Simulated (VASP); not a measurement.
# CdAu (Pm-3m) in VASP: notebook, part 2 of 3

VASP 6.6.1.

## (3) Single point, PBE

This run uses another cell than the first one, of 19.46 Å³/atom, 1.064 times its volume.

INCAR

```
  ALGO = Fast
  EDIFF = 1E-6
  ENCUT = 520
  GGA = PE
  ISIF = 2
  ISMEAR = 1
  LASPH = T
  LCHARG = F
  LREAL = F
  LWAVE = F
  NBANDS = 18
  NELM = 100
  PREC = Accurate
  SIGMA = 0.1
```

KPOINTS

```
k-points
0
Gamma
  12 12 12
```

POSCAR

```
CdAu
1.0
    3.3890268816      0.0000000000      0.0000000000
    0.0000000000      3.3890268816      0.0000000000
    0.0000000000      0.0000000000      3.3890268816
Cd Au
1 1
Direct
    0.5000000000      0.5000000000      0.5000000000
    0.0000000000      0.0000000000      0.0000000000
```

Potentials or basis: VASP PAW PBE potentials, release 64 (Cd, Au).

The run is started by

```
> cat potpaw_PBE.64/Cd/POTCAR potpaw_PBE.64/Au/POTCAR > POTCAR
> mpirun -np 1 vasp_std > vasp.out
```

OUTCAR:

```text
EDIFF = 1E-6
   ENCUT = 520
   GGA = PE
   ISIF = 2
   ISMEAR = 1
   LASPH = T
   LREAL = F
   NELM = 100
   PREC = Accurate

 ion  position               nearest neighbor table
   1  0.500  0.500  0.500-   2 2.93   2 2.93   2 2.93   2 2.93   2 2.93   2 2.93   2 2.93   2 2.93

   2  0.000  0.000  0.000-   1 2.93   1 2.93   1 2.93   1 2.93   1 2.93   1 2.93   1 2.93   1 2.93

  LATTYP: Found a simple cubic cell.
 ALAT       =     3.3890268816

  Lattice vectors:

 A1 = (   3.3890268816,   0.0000000000,   0.0000000000)
 A2 = (   0.0000000000,   3.3890268816,   0.0000000000)
 A3 = (   0.0000000000,   0.0000000000,   3.3890268816)

Analysis of symmetry for initial positions (statically):
=====================================================================
 Subroutine PRICEL returns:
 Original cell was already a primitive cell.

 Routine SETGRP: Setting up the symmetry group for a
 simple cubic supercell.

 Subroutine GETGRP returns: Found 48 space group operations
 (whereof 48 operations were pure point group operations)
 out of a pool of 48 trial point group operations.

The static configuration has the point symmetry O_h .

Analysis of symmetry for dynamics (positions and initial velocities):
=====================================================================
 Subroutine PRICEL returns:
 Original cell was already a primitive cell.

 Routine SETGRP: Setting up the symmetry group for a
 simple cubic supercell.

 Subroutine GETGRP returns: Found 48 space group operations
 (whereof 48 operations were pure point group operations)
 out of a pool of 48 trial point group operations.

The dynamic configuration has the point symmetry O_h .

 Subroutine INISYM returns: Found 48 space group operations
 (whereof 48 operations are pure point group operations),
 and found     1 'primitive' translations

----------------------------------------------------------------------------------------

                                     Primitive cell

  volume of cell :      38.9247

  direct lattice vectors                    reciprocal lattice vectors
     3.389026882  0.000000000  0.000000000     0.295069952  0.000000000  0.000000000
     0.000000000  3.389026882  0.000000000     0.000000000  0.295069952  0.000000000
     0.000000000  0.000000000  3.389026882     0.000000000  0.000000000  0.295069952

  length of vectors
     3.389026882  3.389026882  3.389026882     0.295069952  0.295069952  0.295069952

  position of ions in fractional coordinates (direct lattice)
     0.500000000  0.500000000  0.500000000
     0.000000000  0.000000000  0.000000000

  ion indices of the primitive-cell ions
   primitive index   ion index
                 1           1
                 2           2

----------------------------------------------------------------------------------------

 KPOINTS: k-points

Automatic generation of k-mesh.
 Grid dimensions read from file:
 generate k-points for:   12   12   12

 Generating k-lattice:

  Cartesian coordinates                     Fractional coordinates (reciprocal lattice)
     0.024589163  0.000000000  0.000000000     0.083333333  0.000000000  0.000000000
     0.000000000  0.024589163  0.000000000     0.000000000  0.083333333  0.000000000
     0.000000000  0.000000000  0.024589163     0.000000000  0.000000000  0.083333333

  Length of vectors
     0.024589163  0.024589163  0.024589163

  Shift w.r.t. Gamma in fractional coordinates (k-lattice)
     0.000000000  0.000000000  0.000000000

 Subroutine IBZKPT returns following result:
 ===========================================

 Found     84 irreducible k-points:

 Following reciprocal coordinates:
            Coordinates               Weight
  0.000000  0.000000  0.000000      1.000000
  0.083333  0.000000  0.000000      6.000000
  0.166667  0.000000  0.000000      6.000000
  0.250000  0.000000  0.000000      6.000000
  0.333333  0.000000  0.000000      6.000000
  0.416667  0.000000  0.000000      6.000000
[... 16 lines left out ...]
  0.333333  0.333333  0.000000     12.000000
  0.416667  0.333333  0.000000     24.000000
 [... further k-points ...]
   k-points           NKPTS =     84   k-points in BZ     NKDIM =     84   number of bands    NBANDS=     18
   number of dos      NEDOS =    301   number of ions     NIONS =      2
   total plane-waves  NPLWV =  21952
   dimension x,y,z NGX =    28 NGY =   28 NGZ =   28
   dimension x,y,z NGXF=    56 NGYF=   56 NGZF=   56
   ions per type =               1   1
   NGX,Y,Z   is equivalent  to a cutoff of  13.74, 13.74, 13.74 a.u.
   NGXF,Y,Z  is equivalent  to a cutoff of  27.47, 27.47, 27.47 a.u.
 SYSTEM =  unknown system
   PREC   = accura    normal or accurate (medium, high low for compatibility)
   ISTART =      0    job   : 0-new  1-cont  2-samecut
   ICHARG =      2    charge: 1-file 2-atom 10-const
   ISPIN  =      1    spin polarized calculation?
   LNONCOLLINEAR =      F non collinear calculations
   LSORBIT =      F    spin-orbit coupling
   LASPH  =      T    aspherical Exc in radial PAW
   ENCUT  =  520.0 eV  38.22 Ry    6.18 a.u.   6.30  6.30  6.30*2*pi/ulx,y,z
   NELM   =    100;   NELMIN=  2; NELMDL= -5     # of ELM steps
   EDIFF  = 0.1E-05   stopping-criterion for ELM
   LREAL  =      F    real-space projection
   EDIFFG = 0.1E-04   stopping-criterion for IOM
   NSW    =      0    number of steps for IOM
   IBRION =     -1    ionic relax: 0-MD 1-quasi-New 2-CG
   NFREE  =      0    steps in history (QN), initial steepest desc. (CG)
   ISIF   =      2    stress and relaxation
   ISYM   =      2    0-nonsym 1-usesym 2-fastsym
   POTIM  = 0.5000    time-step for ionic-motion
   TEBEG  =    0.0;   TEEND  =   0.0 temperature during run
   PSTRESS=    0.0 pullay stress
   NELECT =      23.0000    total number of electrons
   NUPDOWN=      -1.0000    fix difference up-down
   EMIN   =  10.00;   EMAX   =-10.00  energy-range for DOS
   EFERMI =   0.00;   METHOD = LEGACY
   ISMEAR =     1;   SIGMA  =   0.10  broadening in eV -4-tet -1-fermi 0-gaus
   EFERMI_NEDOS =   21; number of points for ismear=-14 and -15
   IALGO  =     68    algorithm
   IMIX   =      4    mixing-type and parameters
     AMIX     =   0.40;   BMIX     =  1.00
     AMIX_MAG =   1.60;   BMIX_MAG =  1.00
  volume/ion in A,a.u.               =      19.46       131.34
  Fermi-wavevector in a.u.,A,eV,Ry     =   1.373754  2.596019 25.676930  1.887201
  Thomas-Fermi vector in A             =   2.499243
   LORBIT       =      0    0 simple, 1 ext, 2 COOP (PROOUT), +10 PAW based schemes
   GGA     = PE    functional components
   LHFCALC =     F    Hartree Fock is set to
   AEXX    =    0.0000 exact exchange contribution
   IVDW    =     0    specifies the selected vdW correction
   LEPSILON=     F    determine dielectric tensor
   LRPA    =     F    only Hartree local field effects (RPA)
 non-spin polarized calculation
 RMM-DIIS sequential band-by-band and
 Methfessel and Paxton  Order N= 1 SIGMA  =   0.10
  energy-cutoff  :      520.00
  volume of cell :       38.92
 maximum number of plane-waves:      1068
 NGX is ok and might be reduce to    28
   NGX = 13   NGY = 13   NGZ = 13

 number of electron      22.9999994 magnetization

 Free energy of the ion-electron system (eV)
  ---------------------------------------------------
  ext. energy  EPLUGINS =         0.00000000
  ---------------------------------------------------
  free energy    TOTEN  =        -4.30858887 eV

  energy without entropy =       -4.30845472  energy(sigma->0) =       -4.30854415

 E-fermi :   5.7677     XC(G=0): -11.7657

 val. band max:        5.7317808742   @ k =   0.3333   0.2500   0.0000
 cond. band min:       5.7913227597   @ k =   0.4167   0.4167   0.1667
 fundamental gap:      0.0595418855
 Fermi energy:         5.7676880515

 k-point     1 :       0.0000    0.0000    0.0000
  band No.  band energies     occupation
      1      -3.5802      2.00000
      2      -3.5802      2.00000
      3      -3.5256      2.00000
      4      -2.9439      2.00000
      5      -2.9439      2.00000
      6      -2.9439      2.00000
[... 10 lines left out ...]
     17      17.1303      0.00000
     18      21.8375      0.00000
[... 463 lines left out ...]
 k-point    24 :       0.4167    0.3333    0.0000
  band No.  band energies     occupation
      1      -3.5795      2.00000
      2      -3.3370      2.00000
      3      -3.1850      2.00000
      4      -3.1185      2.00000
      5      -2.7631      2.00000
      6      -0.0558      2.00000
[... 10 lines left out ...]
     17      17.6393      0.00000
     18      17.9937      0.00000

 [... further k-points ...]

------------------------ aborting loop because EDIFF is reached ----------------------------------------

  FORCE on cell =-STRESS in cart. coord.  units (eV):
  Direction    XX          YY          ZZ          XY          YZ          ZX
  --------------------------------------------------------------------------------------
  -------------------------------------------------------------------------------------
  Total        0.0705933      0.0705933      0.0705933     -0.0000000      0.0000000     -0.0000000
  in kB        2.9056880      2.9056880      2.9056880     -0.0000000      0.0000000     -0.0000000
  external PRESSURE =       2.9056880 kB  Pullay stress =       0.0000000 kB

 VOLUME and BASIS-vectors are now :
 -----------------------------------------------------------------------------
  energy-cutoff  :      520.00
  volume of cell :       38.92
      direct lattice vectors                 reciprocal lattice vectors
     3.389026882  0.000000000  0.000000000     0.295069952  0.000000000  0.000000000
     0.000000000  3.389026882  0.000000000     0.000000000  0.295069952  0.000000000
     0.000000000  0.000000000  3.389026882     0.000000000  0.000000000  0.295069952

 POSITION                                       TOTAL-FORCE (eV/Angst)
 -----------------------------------------------------------------------------------
      1.69451      1.69451      1.69451         0.000000      0.000000      0.000000
      0.00000      0.00000      0.00000         0.000000      0.000000      0.000000
 -----------------------------------------------------------------------------------
    total drift:                                0.000000      0.000000      0.000000

  FREE ENERGIE OF THE ION-ELECTRON SYSTEM (eV)
  ---------------------------------------------------
  free  energy   TOTEN  =        -4.3085888703 eV

  energy  without entropy=       -4.3084547206  energy(sigma->0) =       -4.30854415
```

OSZICAR:

```text
N       E                     dE             d eps       ncg     rms          rms(c)
DAV:   1     0.149974527572E+03    0.14997E+03   -0.11952E+04  3088   0.122E+03
DAV:   2    -0.136813389850E+01   -0.15134E+03   -0.14478E+03  3136   0.305E+02
DAV:   3    -0.461323853302E+01   -0.32451E+01   -0.32264E+01  3372   0.503E+01
DAV:   4    -0.462378041481E+01   -0.10542E-01   -0.10541E-01  3226   0.263E+00
DAV:   5    -0.462386110476E+01   -0.80690E-04   -0.80690E-04  3266   0.253E-01    0.739E+00
RMM:   6    -0.433522670293E+01    0.28863E+00   -0.64372E-01  3036   0.608E+00    0.488E+00
RMM:   7    -0.431252641333E+01    0.22700E-01   -0.41188E-02  3084   0.166E+00    0.268E+00
RMM:   8    -0.430858070623E+01    0.39457E-02   -0.76545E-03  3111   0.948E-01    0.156E-01
RMM:   9    -0.430855789384E+01    0.22812E-04   -0.63676E-04  3206   0.223E-01    0.118E-01
RMM:  10    -0.430859097150E+01   -0.33078E-04   -0.11942E-04  3221   0.900E-02    0.223E-02
RMM:  11    -0.430858835855E+01    0.26129E-05   -0.35828E-05  3279   0.449E-02    0.106E-02
RMM:  12    -0.430858887033E+01   -0.51178E-06   -0.62658E-06  2597   0.154E-02
   1 F= -.43085889E+01 E0= -.43085442E+01  d E =-.134150E-03
```

It took 35 s on 1 thread of AMD EPYC 7R13 (Zen 3), shared host; peak memory 0.17 GiB.

Results:

```
Free energy            : -4.3086 eV
Pressure               : 0.3 GPa
Band gap on the k mesh : none (metal or under the smearing width)
```

Levels at points of the mesh, in eV from the Fermi level:
```tsv
k point	band 9	band 10	band 11	band 12	band 13	band 14
(0.00, 0.00, 0.00)	-3.64	-3.64	-3.64	4.69	4.69	4.69
(0.50, 0.00, 0.00)	-4.49	-4.49	-3.82	-2.67	10.12	10.12
(0.50, 0.50, 0.00)	-3.83	-3.26	-1.51	-1.51	0.19	2.05
(0.50, 0.50, 0.50)	-3.23	-3.23	1.70	1.97	3.77	3.77
```

The run has no spin-orbit coupling, so splittings on Au are missing.

[end of part 2 of 3]
